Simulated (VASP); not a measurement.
## A VASP study of NbC (Niobocarbide) (PBEsol + D3(BJ)): structure first, properties next

Wanted: the relaxed cell of NbC (Niobocarbide) and its properties. The steps: relaxing cell and atoms (PBEsol + D3(BJ)), second relaxation, density, ELF and potential (PBEsol + D3(BJ)), band structure (PBEsol + D3(BJ)), density of states (PBEsol + D3(BJ)), zone-centre phonons (PBEsol + D3(BJ)), volume scan with PBEsol + D3(BJ) and fit for PBEsol + D3(BJ). The start is a cell from a database of measured crystal structures.

Program: VASP 6.6.1. Level of theory: PBEsol with D3(BJ); plane waves and PAW (Nb_sv, C). Results are calculated unless marked as measured.

Report form: the programs' logs are mostly left out.

## (1) The starting structure

Before any relaxation, the start is as follows. The structure is cubic, space group Fm-3m (No. 225). The conventional cell has a = 4.469 Å, b = 4.469 Å, c = 4.469 Å, α = 90.00°, β = 90.00°, γ = 90.00°. Nearest to Nb lie 6 C at 2.23 Å. C has 6 Nb at 2.23 Å nearest. Farther neighbours are not listed.

Coordinates:

```xyz
2
Lattice="0.0000 2.2346 2.2346 2.2346 0.0000 2.2346 2.2346 2.2346 0.0000" Properties=species:S:1:pos:R:3 pbc="T T T"
Nb    0.0000    0.0000    0.0000
C     2.2346    2.2346    2.2346
```

## (2) Relaxing cell and atoms (PBEsol + D3(BJ))

Properties are meant for the cell that this level of theory prefers, so cell and atoms are relaxed first (ISIF = 3) until forces and stress are small; EDIFFG sets the threshold. PBEsol restores the gradient expansion of exchange and is tuned for the cells of solids. A dispersion term adds the long-range attraction that semilocal functionals lack. D3 with Becke-Johnson damping keeps a finite attraction at short range.

Contents of INCAR:

```
SYSTEM = NbC
PREC = Accurate
ENCUT = 520
EDIFF = 1E-06
NELM = 100
ISMEAR = 0
SIGMA = 0.05
LREAL = .FALSE.
ALGO = Normal
GGA = PS
IVDW = 12
NBANDS = 14
LASPH = .TRUE.
LORBIT = 11
LWAVE = .FALSE.
LCHARG = .FALSE.
KPAR = 2
IBRION = 2
NSW = 60
ISIF = 3
EDIFFG = -0.01
```

Contents of POSCAR:

```
NbC
1.0
    0.0000000000      2.2345500000      2.2345500000
    2.2345500000      0.0000000000      2.2345500000
    2.2345500000      2.2345500000      0.0000000000
Nb C
1 1
Direct
    0.0000000000      0.0000000000      0.0000000000
    0.5000000000      0.5000000000      0.5000000000
```

Contents of KPOINTS:

```
Automatic mesh
0
Gamma
9 9 9
0 0 0
```

Potentials, in the order of the species: Nb_sv and C (PBE family, release 64).

Launch:

```bash
$ mpirun -np 2 vasp_std
```

Run time: 9 s. Hardware: 2 MPI ranks of Intel Xeon 6975P-C (Granite Rapids), shared host; peak memory 0.29 GiB; 16 s of CPU time.

This run has no spin polarisation. Its electron count is odd, so without a moment it is a metal by construction. The k-mesh is coarse for a metal. The PAW data sets were made with PBE, which is usual practice but a small mismatch for other functionals. Dispersion corrections of this kind ignore metallic screening and tend to overbind metals. The run keeps the 48 symmetry operations of its start, so it cannot find a distortion of lower symmetry.

Relaxation path:

| step | energy less that of the first step (eV) | largest force (eV/Å) | pressure (GPa) | volume (Å³) |
| --- | --- | --- | --- | --- |
| 1 | 0.0000 | 0.0000 | -11.16 | 22.32 |
| 2 | 0.1203 | 0.0000 | 31.16 | 19.90 |
| 3 | -0.0281 | 0.0000 | -0.31 | 21.55 |
| 4 | -0.0281 | 0.0000 | -0.05 | 21.53 |

```csv
"conventional cell, symmetrised",before,after,change
a (Å),4.469,4.416,-1.2 %
b (Å),4.469,4.416,-1.2 %
c (Å),4.469,4.416,-1.2 %
volume (Å³/atom),11.16,10.77,-3.5 %
```

The relaxed structure:

```cif
data_structure
_symmetry_space_group_name_H-M 'P 1'
_symmetry_Int_Tables_number 1
_cell_length_a 3.1228
_cell_length_b 3.1228
_cell_length_c 3.1228
_cell_angle_alpha 60.000
_cell_angle_beta 60.000
_cell_angle_gamma 60.000
_cell_volume 21.53
loop_
_atom_site_label
_atom_site_type_symbol
_atom_site_fract_x
_atom_site_fract_y
_atom_site_fract_z
_atom_site_occupancy
Nb1 Nb 0.00000 0.00000 0.00000 1
C2 C 0.50000 0.50000 0.50000 1
```

This step gave:

```
electrons                       : 17
bands                           : 14
irreducible k-points            : 35
symmetry operations             : 48
free energy (TOTEN)             : -22.79 eV
energy at zero smearing         : -22.79 eV
Fermi energy                    : 12.96 eV
pressure                        : -0.04559 GPa
metallic                        : yes
SCF cycles over all ionic steps : 38
```

It ends with forces that vanish by symmetry and a pressure of -0.05 GPa. The volume lies -3.5 % from that of the database's start, which holds the thermal and zero-point expansion of its experiment.

## (3) Second relaxation

The basis stayed that of the start cell while the cell moved. A rerun from the cell reached resets it; the error of the finite cutoff stays.

INCAR is that of step 2.

Contents of POSCAR:

```
NbC
1.0
    0.0000000000      2.2081761473      2.2081761473
    2.2081761473      0.0000000000      2.2081761473
    2.2081761473      2.2081761473      0.0000000000
Nb C
1 1
Direct
    0.0000000000      0.0000000000      0.0000000000
    0.5000000000      0.5000000000      0.5000000000
```

KPOINTS is that of step 2.

Launch:

```bash
$ mpirun -np 2 vasp_std
```

Wall time 3.2 s (2 MPI ranks); peak memory 0.28 GiB.

Little changed from the start: no atom moved by 0.005 Å and no cell edge by 0.1 %.

This step gave:

```
Fermi energy                    : 12.97 eV
pressure                        : -0.05884 GPa
SCF cycles over all ionic steps : 13
```

It ends with forces that vanish by symmetry and a pressure of -0.06 GPa. The volume moved by under 0.01 %: the run met its threshold at the first step.

## (4) Density, ELF and potential (PBEsol + D3(BJ))

The relaxed cell gets a fresh self-consistent run, on a basis set for its own volume, to fix the density and to check the remaining stress.

Edit INCAR of step 3 so:

```diff
@@ -15,7 +15,5 @@
 LWAVE = .FALSE.
-LCHARG = .FALSE.
-KPAR = 2
-IBRION = 2
-NSW = 60
-ISIF = 3
-EDIFFG = -0.01
+LCHARG = .TRUE.
+ISIF = 2
+LELF = .TRUE.
+LVHAR = .TRUE.
```

POSCAR is that of step 3.

KPOINTS is that of step 3.

Launch:

```bash
$ mpirun -np 2 vasp_std
```

The job ended after 3.4 s (2 MPI ranks; peak memory 0.24 GiB).

This step gave:

```yaml
scf_cycles: 13
```

Valence electrons inside each PAW sphere by angular momentum. Sphere charges, by row:

| atom | s (e) | p (e) | d (e) | tot (e) |
| --- | --- | --- | --- | --- |
| Nb1 | 2.173 | 6.095 | 2.451 | 10.72 |
| C2 | 0.881 | 1.546 | 0 | 2.427 |

ELF in the ac plane of the conventional cell at fractional y = 0.000, with atoms of Nb and C within 0.2 Å of it. It is the smooth field of the valence electrons, not physical close to the nuclei.

Values, 14 rows by 14 columns, each cell a mean:
```
0.69 0.71 0.56 0.31 0.54 0.72 0.43 0.30 0.62 0.70 0.38 0.39 0.66 0.70
0.68 0.63 0.39 0.24 0.51 0.73 0.72 0.70 0.75 0.66 0.35 0.27 0.52 0.66
0.43 0.33 0.21 0.23 0.39 0.51 0.54 0.55 0.53 0.46 0.29 0.20 0.27 0.39
0.40 0.37 0.34 0.28 0.23 0.24 0.31 0.33 0.29 0.23 0.23 0.29 0.35 0.38
0.70 0.69 0.60 0.34 0.21 0.39 0.56 0.59 0.50 0.30 0.23 0.46 0.66 0.70
0.51 0.69 0.69 0.37 0.33 0.63 0.71 0.70 0.69 0.50 0.29 0.53 0.75 0.62
0.11 0.51 0.70 0.40 0.43 0.68 0.69 0.67 0.70 0.59 0.33 0.55 0.70 0.30
0.30 0.62 0.70 0.38 0.39 0.66 0.70 0.69 0.71 0.56 0.31 0.54 0.72 0.43
0.70 0.75 0.66 0.35 0.27 0.52 0.66 0.68 0.63 0.39 0.24 0.51 0.73 0.72
0.55 0.53 0.46 0.29 0.20 0.27 0.39 0.43 0.33 0.21 0.23 0.39 0.51 0.54
0.33 0.29 0.23 0.23 0.29 0.35 0.38 0.40 0.37 0.34 0.28 0.23 0.24 0.31
0.59 0.50 0.30 0.23 0.46 0.66 0.70 0.70 0.69 0.60 0.34 0.21 0.39 0.56
0.70 0.69 0.50 0.29 0.53 0.75 0.62 0.51 0.69 0.69 0.37 0.33 0.63 0.71
0.67 0.70 0.59 0.33 0.55 0.70 0.30 0.11 0.51 0.70 0.40 0.43 0.68 0.69
```
Columns run along a (4.4 Å), rows up along c (4.4 Å), edges of the conventional cell, whose origin can differ from the input's. Atoms in or near the plane, at fractional coordinates: Nb at (0.00, 0.00), Nb at (0.50, 0.50), C at (0.50, 0.00), C at (0.00, 0.50).

Electrostatic potential energy in the ac plane of the conventional cell at fractional y = 0.000, with atoms of Nb and C within 0.2 Å of it. With pseudopotentials it is smooth inside the atoms' cores, unlike the true potential.

Ten even steps from '0' (-74 eV) to '9' (-2 eV), each cell a mean:
```
00489745489620
13699976899842
67899999999986
99999987899999
89998643579998
46997300158984
84896100037965
54896200048974
68998421369997
99999866789999
78999999999998
35799988999864
01589844699730
00379658489610
```
Columns run along a (4.4 Å; values clipped at the 3rd and 97th percentile), rows up along c (4.4 Å), edges of the conventional cell, whose origin can differ from the input's. Atoms in or near the plane, at fractional coordinates: Nb at (0.00, 0.00), Nb at (0.50, 0.50), C at (0.50, 0.00), C at (0.00, 0.50).

Valence density in the ac plane of the conventional cell at fractional y = 0.000, with atoms of Nb and C within 0.2 Å of it. It is the smooth field of the valence electrons, not physical close to the nuclei.

Ten even steps from '_' (0.3 e/Å³) to '@' (7.0 e/Å³), each cell a mean:
```
%%**::____........____..==##
==--..______......______..==
..________________________..
____________________________
..________..::--..__________
....______--**##++..____....
......__..==%%@@##--____....
....____..==##%%**::____....
....______..====--..______..
____________....____________
____________________________
--..__________..________..::
##++..____........______--**
@@##--____..........__..==%%
```
Columns run along a (4.4 Å), rows up along c (4.4 Å), edges of the conventional cell, whose origin can differ from the input's. Atoms in or near the plane, at fractional coordinates: Nb at (0.00, 0.00), Nb at (0.50, 0.50), C at (0.50, 0.00), C at (0.00, 0.50).

In this run the pressure is -0.06 GPa, small enough to go on.

## (5) Band structure (PBEsol + D3(BJ))

The mesh alone shows little of the dispersion and can miss band extrema, so KPOINTS_OPT adds a path through the symmetry points after the self-consistent cycle.

Contents of INCAR:

```
SYSTEM = NbC
PREC = Accurate
ENCUT = 520
EDIFF = 1E-06
NELM = 100
ISMEAR = 0
SIGMA = 0.05
LREAL = .FALSE.
ALGO = Normal
GGA = PS
IVDW = 12
NBANDS = 20
LASPH = .TRUE.
LORBIT = 11
LWAVE = .FALSE.
LCHARG = .FALSE.
KPAR = 2
```

POSCAR is that of step 4.

KPOINTS is that of step 4.

Contents of KPOINTS_OPT:

```
Line mode
16
Line-mode
Reciprocal
  0.00000000   0.00000000   0.00000000 GAMMA
  0.50000000   0.00000000   0.50000000 X

  0.50000000   0.00000000   0.50000000 X
  0.50000000   0.25000000   0.75000000 W

  0.50000000   0.25000000   0.75000000 W
  0.37500000   0.37500000   0.75000000 K

  0.37500000   0.37500000   0.75000000 K
  0.00000000   0.00000000   0.00000000 GAMMA

  0.00000000   0.00000000   0.00000000 GAMMA
  0.50000000   0.50000000   0.50000000 L

  0.50000000   0.50000000   0.50000000 L
  0.62500000   0.25000000   0.62500000 U

  0.62500000   0.25000000   0.62500000 U
  0.50000000   0.25000000   0.75000000 W

  0.50000000   0.25000000   0.75000000 W
  0.50000000   0.50000000   0.50000000 L

  0.50000000   0.50000000   0.50000000 L
  0.37500000   0.37500000   0.75000000 K

  0.62500000   0.25000000   0.62500000 U
  0.50000000   0.00000000   0.50000000 X
```

Launch:

```bash
$ mpirun -np 2 vasp_std
```

Elapsed: 9 s, on 2 MPI ranks; peak memory 0.31 GiB; 16 s of CPU time.

Spin-orbit coupling is off here; it would split degenerate levels.

This step gave:

- SCF cycles: 12
- bands: 20
- pressure: -0.07379 GPa

The electronic bands at the labelled points (eV, zero at the Fermi level; # counts the bands kept):

```
          point     #1     #2     #3     #4     #5     #6    #7
              Γ  -1.36  -1.36  -1.36  -0.22  -0.22  -0.22  0.42
0.53 of the way  -5.56  -3.29  -2.11  -2.11   1.30   3.16  3.16
              X  -4.38  -3.83  -1.28  -1.28   2.16   3.50  3.50
0.47 of the way  -4.51  -4.04  -3.15  -0.44   3.20   3.50  3.83
              W  -4.77  -4.46  -4.46   1.64   1.64   3.51  5.51
0.47 of the way  -5.07  -4.32  -4.08   0.55   2.39   3.57  5.58
              K  -5.29  -4.25  -3.57  -0.30   2.69   3.67  5.91
0.53 of the way  -5.28  -4.38  -3.87  -0.20   1.74   2.06  3.69
              Γ  -1.36  -1.36  -1.36  -0.22  -0.22  -0.22  0.42
0.53 of the way  -5.05  -4.11  -4.11   0.45   0.45   1.36  5.96
              L  -7.79  -5.29  -5.29   2.32   2.32   3.81  5.86
0.53 of the way  -6.75  -4.69  -4.68   1.18   2.28   3.37  7.15
              U  -5.29  -4.25  -3.57  -0.30   2.69   3.67  5.91
0.47 of the way  -5.12  -4.31  -3.99   0.38   2.46   3.59  5.63
              W  -4.77  -4.46  -4.46   1.64   1.64   3.51  5.51
0.53 of the way  -6.74  -4.70  -4.68   1.50   1.90   3.44  7.19
              L  -7.79  -5.29  -5.29   2.32   2.32   3.81  5.86
0.53 of the way  -6.75  -4.69  -4.68   1.18   2.28   3.37  7.15
              K  -5.29  -4.25  -3.57  -0.30   2.69   3.67  5.91
      jump to U  -5.29  -4.25  -3.57  -0.30   2.69   3.67  5.91
0.47 of the way  -4.58  -3.98  -2.33  -1.14   3.25   3.58  3.64
              X  -4.38  -3.83  -1.28  -1.28   2.16   3.50  3.50
```

Of the projections kept (Nb, C), the largest for each band there; the rest of the weight can lie on other orbitals:

| point | #1 | #2 | #3 | #4 | #5 | #6 | #7 |
| --- | --- | --- | --- | --- | --- | --- | --- |
| Γ | Nb 1.00 | Nb 1.00 | Nb 1.00 | C 0.96 | C 0.96 | C 0.96 | Nb 1.00 |
| X | Nb 1.00 | C 0.64 | C 0.85 | C 0.85 | Nb 1.00 | Nb 1.00 | Nb 1.00 |
| W | Nb 0.53 | Nb 0.64 | Nb 0.64 | Nb 0.66 | Nb 0.66 | Nb 1.00 | Nb 0.92 |
| K | Nb 0.68 | Nb 0.51 | Nb 0.52 | Nb 0.66 | Nb 1.00 | Nb 0.82 | Nb 0.79 |
| Γ | Nb 1.00 | Nb 1.00 | Nb 1.00 | C 0.96 | C 0.96 | C 0.96 | Nb 1.00 |
| L | Nb 0.63 | Nb 0.62 | Nb 0.62 | Nb 0.97 | Nb 0.97 | Nb 0.76 | Nb 0.56 |

There is no gap at this level.

## (6) Density of states (PBEsol + D3(BJ))

A density of states needs more k-points than a total energy; ISMEAR = -5 takes tetrahedra, and LORBIT projects the states on the PAW spheres. The mesh is finer than in the run before.

Edit INCAR of step 5 so:

```diff
@@ -5,3 +5,3 @@
 NELM = 100
-ISMEAR = 0
+ISMEAR = -5
 SIGMA = 0.05
@@ -17 +17,2 @@
 KPAR = 2
+NEDOS = 2001
```

POSCAR is that of step 5.

Contents of KPOINTS:

```
Automatic mesh
0
Gamma
13 13 13
0 0 0
```

Launch:

```bash
$ mpirun -np 2 vasp_std
```

It took 6.6 s on 2 MPI ranks; peak memory 0.32 GiB; 12 s of CPU time.

With tetrahedra the forces and stress of a metal are not exact derivatives of the energy.

Numbers from this step:

```yaml
irreducible_k_points: 84
free_energy_toten: -22.80 eV
fermi_energy: 13.04 eV
pressure: -0.1069 GPa
dos_at_the_fermi_level: 0.7051 states/eV/cell
```

The density of states has structure finer than the step of the table below, so its rows give means over 1 eV, whole bins alone (the curve runs from -12.0 to 7.95 eV). Peaks (eV: height): total -4.6: 4.73, 2.1: 2.12, 3.4: 5.56, 6.9: 1.49; Nb d -4.5: 1.43, 2.1: 1.57, 3.4: 4.13; C p -4.6: 0.983, 3.4: 0.577; Nb p -10.9: 0.0653, -4.6: 0.280, 6.9: 0.0523; C s -11.3: 0.558, 7.1: 0.144.

States under -12.0 eV and over 7.9 eV are left out. Table of density of states by energy, zero at the Fermi level; means over each step; values in states/eV/cell:

```csv
energy (eV),total,Nb d,C p,Nb p,C s,Nb s
-11,1.05,0.104,0.00499,0.0525,0.445,0.0213
-10,0.142,0.00684,8.9e-4,0.0109,0.0626,0.00182
-9,0,0,0,0,0,0
-8,0.0231,0.00458,0.00411,2.0e-4,3.3e-4,0.00231
-7,0.401,0.0861,0.0769,0.00652,0.00585,0.0332
-6,0.897,0.207,0.191,0.0247,0.0107,0.0538
-5,2.06,0.660,0.462,0.0808,0.0121,0.0173
-4,1.89,0.619,0.425,0.0790,0.00643,0.00488
-3,0.549,0.186,0.141,0.0144,0.00210,0.00162
-2,0.272,0.0893,0.0704,0.00905,6.3e-4,4.6e-4
-1,0.570,0.243,0.108,0.0131,0.00320,0.00314
0,0.711,0.387,0.0938,0.00716,0.00504,0.00553
1,1.01,0.626,0.108,0.00542,0.00892,0.00728
2,1.58,1.13,0.129,0.00560,0.0121,0.0104
3,1.94,1.32,0.243,0.00990,0.00850,0.0343
4,0.834,0.544,0.115,0.00986,0.0102,0.0132
5,0.588,0.324,0.0872,0.0113,0.0233,0.0210
6,0.692,0.372,0.0893,0.0156,0.0470,0.0234
7,1.18,0.597,0.119,0.0363,0.119,0.0234
```

The finer mesh and the other smearing move the Fermi level by +0.07 eV from the 9×9×9 run, one measure of the sampling error in the zero of the bands above. Of the states within 0.3 eV of the Fermi level, the largest shares in the PAW spheres are Nb d 55 % and C p 13 %. The rest lies in smaller channels or between the spheres.

## (7) Zone-centre phonons (PBEsol + D3(BJ))

Zone-centre modes test whether the atoms sit at a minimum within this cell. IBRION = 6 takes the force constants from differences of forces between displaced cells, so the forces must be tight.

Contents of INCAR:

```
SYSTEM = NbC
PREC = Accurate
ENCUT = 520
EDIFF = 1E-08
NELM = 100
ISMEAR = 1
SIGMA = 0.2
LREAL = .FALSE.
ALGO = Normal
GGA = PS
IVDW = 12
NBANDS = 14
LASPH = .TRUE.
LORBIT = 11
LWAVE = .FALSE.
LCHARG = .FALSE.
KPAR = 2
IBRION = 6
NFREE = 2
POTIM = 0.015
ISIF = 2
NSW = 1
```

POSCAR is that of step 6.

Contents of KPOINTS:

```
Automatic mesh
0
Gamma
15 15 15
0 0 0
```

Launch:

```bash
$ mpirun -np 2 vasp_std
```

Elapsed: 43 s, on 2 MPI ranks; peak memory 0.52 GiB; 79 s of CPU time.

The last energy, forces, stress and levels in OUTCAR belong to the last displaced cell, not to the cell of POSCAR.

Numbers from this step:

| Property | Result |
| --- | --- |
| bands | 14 |
| irreducible k-points | 120 |
| pressure of the cell | -0.02741 GPa |
| largest force of the cell | 0 eV/Å |

The modes at Γ (shares of kinetic energy by element, %):

| mode | frequency (cm⁻¹) | symmetry | Nb % | C % |
| --- | --- | --- | --- | --- |
| 1 | 0.0 | acoustic | 89 | 11 |
| 2 | 0.0 | acoustic | 89 | 11 |
| 3 | 0.0 | acoustic | 89 | 11 |
| 4 | 566.7 | T1u | 11 | 89 |
| 5 | 566.7 | T1u | 11 | 89 |
| 6 | 566.7 | T1u | 11 | 89 |

Displacements in mode 4 (566.7 cm⁻¹), the largest set to 1:
```
Nb1  0.00  0.00 -0.13
C2   0.00  0.00  1.00
```

The three acoustic modes come out at zero, and all others are real. By the characters of their eigenvectors the optical modes sort into (cm⁻¹) infrared active: T1u 567.

## (8) Volume scan with PBEsol + D3(BJ)

An equation of state needs energies on both sides of the minimum, all on one mesh and cutoff.

Contents of INCAR:

```
SYSTEM = NbC
PREC = Accurate
ENCUT = 520
EDIFF = 1E-06
NELM = 100
ISMEAR = 0
SIGMA = 0.05
LREAL = .FALSE.
ALGO = Normal
GGA = PS
IVDW = 12
NBANDS = 14
LASPH = .TRUE.
LORBIT = 11
LWAVE = .FALSE.
LCHARG = .FALSE.
KPAR = 2
ISIF = 2
```

Contents of POSCAR:

```
NbC
1.0
    0.0000000000      2.1630986795      2.1630986795
    2.1630986795      0.0000000000      2.1630986795
    2.1630986795      2.1630986795      0.0000000000
Nb C
1 1
Direct
    0.0000000000      0.0000000000      0.0000000000
    0.5000000000      0.5000000000      0.5000000000
```

Contents of KPOINTS:

```
Automatic mesh
0
Gamma
9 9 9
0 0 0
```

Launch:

```bash
$ mpirun -np 2 vasp_std
```

Elapsed: 3.2 s, on 2 MPI ranks; peak memory 0.28 GiB; 5.1 s of CPU time.

The scan keeps the cell's shape and the fractional positions fixed.

This step gave:

```yaml
scf_cycles: 13
irreducible_k_points: 35
free_energy_toten: -22.70 eV
energy_at_zero_smearing: -22.70 eV
fermi_energy: 13.91 eV
pressure: 23.54 GPa
```

The pressure here is 23.54 GPa.

## (9) Volume scan with PBEsol + D3(BJ) (run 2)

INCAR is that of step 8.

Contents of POSCAR:

```
NbC
1.0
    0.0000000000      2.1783322707      2.1783322707
    2.1783322707      0.0000000000      2.1783322707
    2.1783322707      2.1783322707      0.0000000000
Nb C
1 1
Direct
    0.0000000000      0.0000000000      0.0000000000
    0.5000000000      0.5000000000      0.5000000000
```

KPOINTS is that of step 8.

Launch:

```bash
$ mpirun -np 2 vasp_std
```

The job ended after 3 s (2 MPI ranks; peak memory 0.27 GiB).

Numbers from this step:

```
free energy (TOTEN)     : -22.75 eV
energy at zero smearing : -22.75 eV
Fermi energy            : 13.59 eV
pressure                : 14.84 GPa
```

The pressure falls from 23.54 to 14.84 GPa.

The run ends at a pressure of 14.84 GPa.

(Continued in part 2 of 2.)

[Lines on the potential files, build, host, timing and source positions are cut from VASP's logs without a mark.]

[Logs are printed without paths, hosts, clocks, repeated set-up lines and the standing remarks that a program may print on its own settings, such as how far it seeks lower states.]

[Hosts, paths, dates, database ids (printed as entryN), source tags and the programs' standing remarks are cut or masked in the printed files.]

[A measured line is paired with the nearest computed mode of its activity, which favours agreement.]

[In band tables of VASP the shares of atoms and orbitals are scaled to a sum of 1 inside the atoms' spheres.]
